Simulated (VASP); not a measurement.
**MgPd: single point with r2SCAN**

MgPd:

```xyz
2
Lattice="3.1600 0.0000 0.0000 0.0000 3.1600 0.0000 0.0000 0.0000 3.3180" Properties=species:S:1:pos:R:3 pbc="T T T"
Mg    0.0000    0.0000    0.0000
Pd    1.5800    1.5800    1.6590
```

The cell isn't the ideal one: strain +0.000 along x and y, +0.050 along z, atoms carried along.

```json
{
  "Program": "VASP 6.6.1",
  "Task": "single point",
  "Functional": "r2SCAN",
  "Potentials or basis": "VASP PAW PBE potentials, release 64 (Mg, Pd)",
  "Cutoff": "520 eV",
  "k mesh": "16 × 16 × 16",
  "Occupations": "gaussian, width 0.15 eV",
  "Spin": "no spin polarisation"
}
```

```json
{
 "Pressure": "-5.2 GPa",
 "Band gap on the k mesh": "none (metal or under the smearing width)"
}
```

Stress tensor (GPa, compression positive):
```
-5.19  0.00  0.00
 0.00 -5.19  0.00
 0.00  0.00 -5.29
```

Levels at points of the mesh, in eV from the Fermi level:
```tsv
k point	band 2	band 3	band 4	band 5	band 6	band 7	band 8	band 9	band 10	band 11
(0.00, 0.00, 0.00)	-4.03	-4.00	-2.17	-2.17	-2.02	6.29	7.80	7.80	9.70	10.12
(0.50, 0.00, 0.00)	-3.61	-3.30	-3.04	-2.79	-2.06	-0.16	8.77	9.85	11.25	12.84
(0.50, 0.50, 0.00)	-3.58	-2.89	-2.89	-1.29	-0.07	-0.07	2.99	5.61	13.11	13.98
(0.00, 0.00, 0.50)	-3.73	-3.72	-2.76	-2.76	-1.95	-0.74	8.90	11.07	11.07	13.60
(0.50, 0.00, 0.50)	-3.75	-2.71	-2.63	-1.47	-0.44	-0.30	2.50	5.08	14.21	14.84
(0.50, 0.50, 0.50)	-4.22	-4.22	-1.46	-1.26	3.48	3.56	3.56	6.84	6.95	6.95
```

Run time: 7.7 min on 1 thread of Intel(R) Xeon(R) Platinum 8375C CPU @ 2.90GHz (Ice Lake) (shared host), peak memory 0.31 GiB.

Caveat: the PAW data sets were made with another functional, which shifts forces and pressure a little.
